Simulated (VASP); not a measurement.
# What goes wrong when the modes of SnSb2Te4 are computed with a bad input, part 3 of 3

Aim: see how common mistakes in a phonon run show up, on SnSb2Te4. The starting structure is a measured crystal structure from the Crystallography Open Database.

VASP 6.6.1.

Results so far: reference A1g (3) 165.6 cm⁻¹; a loose electronic threshold A1g (3) 163.3 cm⁻¹.

## 4. Modes with a k mesh far too coarse

Level of this step: LDA; plane waves and PAW (Te, Sb, Sn_d) (VASP).

A slip made on purpose: a k mesh far too coarse. Against step 2 the input has a 1×1×1 mesh (also changed: NELM and KPAR).

INCAR reads:

```
SYSTEM = SnSb2Te4
PREC = Accurate
ENCUT = 450
EDIFF = 1E-08
NELM = 60
ISMEAR = 0
SIGMA = 0.05
LREAL = .FALSE.
ALGO = Normal
GGA = CA
NBANDS = 31
LORBIT = 11
LWAVE = .FALSE.
LCHARG = .FALSE.
IBRION = 6
NFREE = 2
POTIM = 0.015
NSW = 1
ISIF = 2
```

POSCAR reads:

```
SnSb2Te4
1.0
    2.1483354741      3.7210261929      0.0000000000
   -2.1483354741      3.7210261929      0.0000000000
    0.0000000000     -2.4806841286     13.4248561367
Te Sb Sn
4 2 1
Direct
    0.7127625032      0.7127625032      0.1382875095
    0.2872374968      0.2872374968      0.8617124905
    0.8644465615      0.8644465615      0.5933396845
    0.1355534385      0.1355534385      0.4066603155
    0.5725949920      0.5725949920      0.7177849760
    0.4274050080      0.4274050080      0.2822150240
    0.0000000000      0.0000000000      0.0000000000
```

KPOINTS reads:

```
Automatic mesh
0
Gamma
1 1 1
0 0 0
```

PAW data sets: Te, Sb and Sn_d (LDA family, release 64).

Command:

```
$ mpirun -np 8 vasp_std
```

What it wrote:

```text
[banner, memory and clock lines left out]
running    8 mpi-ranks, on    1 nodes
[...]
[... a notice as in an earlier step ...]

 LDA part: xc-table for (Slater(with rela. corr.)+CA(PZ))
 , standard interpolation
|                                                                             |
|           W    W    AA    RRRRR   N    N  II  N    N   GGGG   !!!           |
|           W    W   A  A   R    R  NN   N  II  NN   N  G    G  !!!           |
|           W    W  A    A  R    R  N N  N  II  N N  N  G       !!!           |
|           W WW W  AAAAAA  RRRRR   N  N N  II  N  N N  G  GGG   !            |
|           WW  WW  A    A  R   R   N   NN  II  N   NN  G    G                |
|           W    W  A    A  R    R  N    N  II  N    N   GGGG   !!!           |
|                                                                             |
|     The number of bands has been changed from the values supplied in        |
|     The orbitals not found in the WAVECAR file will be initialized with     |
[...]
DAV:  20    -0.304764998337E+01   -0.77189E-08   -0.21016E-08    56   0.638E-04
   1 F= -.30476500E+01 E0= -.30476500E+01  d E =-.941581E-14
[... from here on, the cycles between the ionic steps are left out ...]
   2 F= -.30478080E+01 E0= -.30478080E+01  d E =-.274198E-13
   3 F= -.30478080E+01 E0= -.30478080E+01  d E =-.257079E-13
   4 F= -.30646252E+01 E0= -.30646252E+01  d E =-.934513E-14
   5 F= -.30306735E+01 E0= -.30306735E+01  d E =-.101485E-13
   6 F= -.30470965E+01 E0= -.30470965E+01  d E =-.296815E-13
   7 F= -.30470965E+01 E0= -.30470965E+01  d E =-.616261E-14
   8 F= -.30574465E+01 E0= -.30574465E+01  d E =-.350404E-13
   9 F= -.30377078E+01 E0= -.30377078E+01  d E =-.254540E-14
  10 F= -.30474249E+01 E0= -.30474249E+01  d E =-.962167E-14
  11 F= -.30474249E+01 E0= -.30474249E+01  d E =-.107243E-13
  12 F= -.30422126E+01 E0= -.30422126E+01  d E =-.459847E-15
  13 F= -.30527378E+01 E0= -.30527378E+01  d E =-.163549E-12
  14 F= -.30478004E+01 E0= -.30478004E+01  d E =-.944505E-14
  15 F= -.30478004E+01 E0= -.30478004E+01  d E =-.944695E-14
  16 F= -.30474557E+01 E0= -.30474557E+01  d E =-.987120E-14
  17 F= -.30474557E+01 E0= -.30474557E+01  d E =-.987001E-14
 Finite differences progress:
  Degree of freedom:   8/  8
  Displacement:        2/  2
  Total:              16/ 16
```

The job ended after 11 s (8 MPI ranks of Intel Xeon 6975P-C (Granite Rapids), shared host; peak memory 1.2 GiB).

OUTCAR, selected parts (step 4):

```text
  Total       63.9030038     63.9030038     -1.9640948     -0.0000000      0.0000000      0.0000000
  in kB      477.0099000    477.0099000    -14.6611676     -0.0000000      0.0000000      0.0000000
  external PRESSURE =     313.1195441 kB  Pullay stress =       0.0000000 kB

 POSITION                                       TOTAL-FORCE (eV/Angst)
 -----------------------------------------------------------------------------------
      0.00000      4.96137      1.85649         0.000000      0.000000      1.131427
      0.00000     -0.00000     11.56837         0.000000     -0.000000     -1.133153
      0.00000      4.96137      7.96550         0.000000      0.000000      0.673828
      0.00000     -0.00000      5.45936         0.000000      0.000000     -0.641472
      0.00000      2.48068      9.63616         0.000000      0.000000     -0.379204
      0.00000      2.48068      3.78870         0.000000     -0.000000      0.322675
      0.00000      0.00000     -0.01500         0.000000      0.000000      0.025899
 -----------------------------------------------------------------------------------
    total drift:                               -0.000000     -0.000020     -0.000090

  FREE ENERGIE OF THE ION-ELECTRON SYSTEM (eV)
  ---------------------------------------------------
  free  energy   TOTEN  =        -3.0474556996 eV

  energy  without entropy=       -3.0474556996  energy(sigma->0) =       -3.04745570

[... 1 part as in an earlier step ...]

[... 2 further parts left out ...]
[key lines of the parts left out:]
E-fermi :   7.1901
```

With a k mesh far too coarse the modes are at the top Eu (3) 151.3, Eg (3) 132.3 cm⁻¹, at the bottom A2u (1) -88.1, Eu (1) -160.0 cm⁻¹, with 8 more of the listed ones between; Eu (1), real with the reference, turns imaginary. Imaginary, given as negative numbers: A2u (1), Eu (1), A1g (1) and Eg (1).

## 5. Modes with a cutoff far too low

A slip made on purpose: a cutoff far too low. Against step 2 the input has ENCUT = 130 (also changed: NELM).

Changes to INCAR since step 4:

```diff
@@ -2,3 +2,3 @@
 PREC = Accurate
-ENCUT = 450
+ENCUT = 130
 EDIFF = 1E-08
@@ -14,2 +14,3 @@
 LCHARG = .FALSE.
+KPAR = 8
 IBRION = 6
```

POSCAR is that of step 4.

KPOINTS reads:

```
Automatic mesh
0
Gamma
8 8 8
0 0 0
```

Command:

```
$ mpirun -np 8 vasp_std
```

What it wrote:

```text
[... set-up lines as in an earlier step ...]
 entering main loop
       N       E                     dE             d eps       ncg     rms          rms(c)
DAV:   1     0.123309575866E+03    0.12331E+03   -0.94700E+03  4822   0.431E+02
DAV:   2    -0.107248190454E+02   -0.13403E+03   -0.12821E+03  5170   0.135E+02
DAV:   3    -0.179386830874E+02   -0.72139E+01   -0.70959E+01  4858   0.309E+01
DAV:   4    -0.180514611099E+02   -0.11278E+00   -0.11251E+00  4643   0.399E+00
[...]
DAV:  15    -0.159684385136E+02    0.16904E-07   -0.10484E-07  4863   0.183E-03    0.244E-03
DAV:  16    -0.159684384851E+02    0.28540E-07   -0.12964E-07  4658   0.124E-03    0.700E-04
DAV:  17    -0.159684384856E+02   -0.56616E-09   -0.17535E-08  3553   0.502E-04
   1 F= -.15968438E+02 E0= -.15968404E+02  d E =-.689451E-04
[... from here on, the cycles between the ionic steps are left out ...]
   2 F= -.15968098E+02 E0= -.15968064E+02  d E =-.688959E-04
   3 F= -.15968098E+02 E0= -.15968064E+02  d E =-.688997E-04
   4 F= -.15962671E+02 E0= -.15962638E+02  d E =-.649440E-04
   5 F= -.15973276E+02 E0= -.15973241E+02  d E =-.699183E-04
   6 F= -.15968026E+02 E0= -.15967991E+02  d E =-.690678E-04
   7 F= -.15968026E+02 E0= -.15967991E+02  d E =-.690701E-04
   8 F= -.15967511E+02 E0= -.15967476E+02  d E =-.709683E-04
   9 F= -.15968117E+02 E0= -.15968085E+02  d E =-.635820E-04
  10 F= -.15968139E+02 E0= -.15968104E+02  d E =-.694883E-04
  11 F= -.15968139E+02 E0= -.15968104E+02  d E =-.694862E-04
  12 F= -.15968283E+02 E0= -.15968253E+02  d E =-.608897E-04
  13 F= -.15966848E+02 E0= -.15966814E+02  d E =-.674186E-04
  14 F= -.15968190E+02 E0= -.15968156E+02  d E =-.689958E-04
  15 F= -.15968190E+02 E0= -.15968156E+02  d E =-.689856E-04
  16 F= -.15967912E+02 E0= -.15967877E+02  d E =-.682378E-04
  17 F= -.15967911E+02 E0= -.15967877E+02  d E =-.682290E-04
 Finite differences progress:
  Degree of freedom:   8/  8
  Displacement:        2/  2
  Total:              16/ 16
```

It took 75 s on 8 MPI ranks; peak memory 3.5 GiB; 9.9 min of CPU time.

OUTCAR, selected parts (step 5):

```text
  Total     -109.5454836   -109.5454836   -108.8506133      0.0000000      0.0000000      0.0000000
  in kB     -817.7124243   -817.7124243   -812.5255006      0.0000000      0.0000000      0.0000000
  external PRESSURE =    -815.9834497 kB  Pullay stress =       0.0000000 kB

 POSITION                                       TOTAL-FORCE (eV/Angst)
 -----------------------------------------------------------------------------------
      0.00000      4.96137      1.85649         0.000000     -0.000000     -0.366885
      0.00000     -0.00000     11.56837         0.000000      0.000000      0.338092
      0.00000      4.96137      7.96550         0.000000     -0.000000     -0.012569
      0.00000     -0.00000      5.45936         0.000000     -0.000000      0.028932
      0.00000      2.48068      9.63616         0.000000     -0.000000      0.018727
      0.00000      2.48068      3.78870         0.000000     -0.000000     -0.077144
      0.00000      0.00000     -0.01500         0.000000     -0.000000      0.070847
 -----------------------------------------------------------------------------------
    total drift:                                0.000000      0.000229     -0.002315

  FREE ENERGIE OF THE ION-ELECTRON SYSTEM (eV)
  ---------------------------------------------------
  free  energy   TOTEN  =       -15.9679114966 eV

  energy  without entropy=      -15.9678432676  energy(sigma->0) =      -15.96787738

[... 1 part as in an earlier step ...]

[... 2 further parts left out ...]
[key lines of the parts left out:]
E-fermi :   7.0770
```

With a cutoff far too low the modes are at the top A1g (3) 167.6, A2u (3) 160.6 cm⁻¹, at the bottom Eu (1) 55.6, Eg (1) 39.8 cm⁻¹, with 8 more of the listed ones between; the largest shift is -8.7 cm⁻¹, in A2u (2), from the reference.

## 6. Modes with low precision and real-space projectors

A slip made on purpose: low precision and real-space projectors. Against step 2 the input has PREC = Low and LREAL = Auto (also changed: NELM).

Changes to INCAR since step 5:

```diff
@@ -1,4 +1,4 @@
 SYSTEM = SnSb2Te4
-PREC = Accurate
-ENCUT = 130
+PREC = Low
+ENCUT = 450
 EDIFF = 1E-08
@@ -7,3 +7,3 @@
 SIGMA = 0.05
-LREAL = .FALSE.
+LREAL = Auto
 ALGO = Normal
```

POSCAR is that of step 5.

KPOINTS is that of step 5.

Command:

```
$ mpirun -np 8 vasp_std
```

What it wrote:

```text
[banner, memory and clock lines left out]
running    8 mpi-ranks, on    1 nodes
[...]
[... a notice as in an earlier step ...]

|                                                                             |
|               ----> ADVICE to this user running VASP <----                  |
|                                                                             |
|     You have a (more or less) 'small supercell' and for smaller cells       |
|     it is recommended to use the reciprocal-space projection scheme!        |
|     The real-space optimization is not efficient for small cells and it     |
|     is also less accurate ...                                               |
|     Therefore, set LREAL=.FALSE. in the INCAR file.                         |
|                                                                             |

 LDA part: xc-table for (Slater(with rela. corr.)+CA(PZ))
 , standard interpolation
 POSCAR, INCAR and KPOINTS ok, starting setup
[...]
entering main loop
[...]
DAV:  17    -0.306804038210E+02   -0.21269E-08   -0.33427E-08  4159   0.940E-04
   1 F= -.30680404E+02 E0= -.30680379E+02  d E =-.491051E-04
[... from here on, the cycles between the ionic steps are left out ...]
   2 F= -.30678381E+02 E0= -.30678357E+02  d E =-.491309E-04
   3 F= -.30678381E+02 E0= -.30678357E+02  d E =-.491321E-04
   4 F= -.30681192E+02 E0= -.30681170E+02  d E =-.447587E-04
   5 F= -.30679707E+02 E0= -.30679681E+02  d E =-.515161E-04
   6 F= -.30680199E+02 E0= -.30680175E+02  d E =-.494462E-04
   7 F= -.30680199E+02 E0= -.30680175E+02  d E =-.494423E-04
   8 F= -.30689079E+02 E0= -.30689052E+02  d E =-.533143E-04
   9 F= -.30673989E+02 E0= -.30673967E+02  d E =-.435673E-04
  10 F= -.30678590E+02 E0= -.30678565E+02  d E =-.499690E-04
  11 F= -.30678589E+02 E0= -.30678565E+02  d E =-.499597E-04
  12 F= -.30681796E+02 E0= -.30681776E+02  d E =-.407157E-04
  13 F= -.30670994E+02 E0= -.30670968E+02  d E =-.508293E-04
  14 F= -.30677459E+02 E0= -.30677434E+02  d E =-.492462E-04
  15 F= -.30677459E+02 E0= -.30677434E+02  d E =-.492498E-04
  16 F= -.30682056E+02 E0= -.30682031E+02  d E =-.485734E-04
  17 F= -.30682056E+02 E0= -.30682031E+02  d E =-.485696E-04
 Finite differences progress:
  Degree of freedom:   8/  8
  Displacement:        2/  2
  Total:              16/ 16
```

It took 4.9 min on 8 MPI ranks; peak memory 11 GiB.

From OUTCAR (step 6):

```text
  Total       -0.9992056     -0.9992056     -1.5555902     -0.0000000      0.0000000     -0.0000000
  in kB       -7.4586630     -7.4586630    -11.6118473     -0.0000000      0.0000000     -0.0000000
  external PRESSURE =      -8.8430578 kB  Pullay stress =       0.0000000 kB

 POSITION                                       TOTAL-FORCE (eV/Angst)
 -----------------------------------------------------------------------------------
      0.00000      4.96137      1.85649         0.000000     -0.000000      0.060940
      0.00000     -0.00000     11.56837         0.000000      0.000000     -0.106236
      0.00000      4.96137      7.96550         0.000000      0.000000      0.064440
      0.00000     -0.00000      5.45936         0.000000      0.000000     -0.060090
      0.00000      2.48068      9.63616         0.000000     -0.000000      0.172688
      0.00000      2.48068      3.78870         0.000000     -0.000000     -0.229413
      0.00000      0.00000     -0.01500         0.000000      0.000000      0.097671
 -----------------------------------------------------------------------------------
    total drift:                                0.000005     -0.001744      0.030935

  FREE ENERGIE OF THE ION-ELECTRON SYSTEM (eV)
  ---------------------------------------------------
  free  energy   TOTEN  =       -30.6820557564 eV

  energy  without entropy=      -30.6820071868  energy(sigma->0) =      -30.68203147

[... 2 parts as in an earlier step ...]

[... 1 further part left out ...]
[key lines of the parts left out:]
E-fermi :   7.1115
```

Three frequencies should lie near zero, those of the translations, and here fewer than three do (the smallest in size are -34.8, -57.2 and -57.2 cm⁻¹), so no mode of this run is used. As printed, the frequencies run from -57.2 to 340.2 cm⁻¹, imaginary ones as negative numbers.

## 7. Comparison

| run | ended | A1g (3) | A2u (3) | Eg (3) | A1g (2) | Eu (2) | Eu (1) | A1g (1) | Eg (1) | imaginary modes, each partner counted | core minutes |
| --- | --- | --- | --- | --- | --- | --- | --- | --- | --- | --- | --- |
| reference | converged | 165.6 | 156.3 | 117.7 | 113.3 | 63.7 | 61.3 | 57.3 | 39.0 | 0 | 87.9 |
| a loose electronic threshold | converged | 163.3 | 156.9 | 117.6 | 114.6 | 75.7 | 60.8 | 57.1 | 40.8 | 0 | 37.9 |
| a k mesh far too coarse | converged | 95.5 | 110.4 | 132.3 | 51.1 | 71.3 | -160.0 | -58.1 | -25.8 | 6 | 1.41 |
| a cutoff far too low | converged | 167.6 | 160.6 | 119.4 | 111.7 | 66.2 | 55.6 | 58.8 | 39.8 | 0 | 10.0 |
| low precision and real-space projectors | finished, not usable | - | - | - | - | - | - | - | - | - | 38.9 |

Modes are in cm⁻¹, degenerate ones as one, matched between runs by symmetry and order. A number in brackets counts the listed modes of one symmetry from the lowest. The symmetry labels come from an automatic analysis and can be wrong where levels nearly coincide. Between the highest four and the lowest four, 4 more are left out. Core minutes are wall time times ranks of the run shown, on a shared host.

## 8. Outcome

```yaml
a1g_3_reference: 165.6 cm⁻¹
eg_1_reference: 39.0 cm⁻¹
a1g_3_a_loose_electronic_threshold: 163.3 cm⁻¹
eg_1_a_loose_electronic_threshold: 40.8 cm⁻¹
a1g_3_a_k_mesh_far_too_coarse: 95.5 cm⁻¹
eg_1_a_k_mesh_far_too_coarse: -25.8 cm⁻¹
a1g_3_a_cutoff_far_too_low: 167.6 cm⁻¹
eg_1_a_cutoff_far_too_low: 39.8 cm⁻¹
run_with_low_precision_and_real_space_projectors: finished, not usable
```

What this shows: Finished, but so rough that the translations don't all come out near zero: low precision and real-space projectors. Finished, but with signs in the output that stand out against the reference: a loose electronic threshold, with modes off by up to +12 cm⁻¹, in Eu (2) (signs: a translation at -5 cm⁻¹ instead of zero); a k mesh far too coarse, with Eu (1) turned imaginary, like 3 more of the compared levels (signs: a pressure of 31.3 GPa on the undisplaced cell, forces of up to 1.13 eV/Å on the undisplaced atoms and imaginary modes); a cutoff far too low, with modes off by up to -8.7 cm⁻¹, in A2u (2) (signs: a pressure of -81.6 GPa on the undisplaced cell, forces of up to 0.35 eV/Å on the undisplaced atoms and a translation at -3 cm⁻¹ instead of zero). The frequencies are harmonic, and the splitting of polar modes by their long-range field is left out. Further runs on this material are not shown.

[Lines on the potential files, build, host, timing and source positions are cut from VASP's logs without a mark.]

[Logs are printed without paths, hosts, clocks, repeated set-up lines and the standing remarks that a program may print on its own settings, such as how far it seeks lower states.]

[Hosts, paths, dates, database ids (printed as entryN), source tags and the programs' standing remarks are cut or masked in the printed files.]
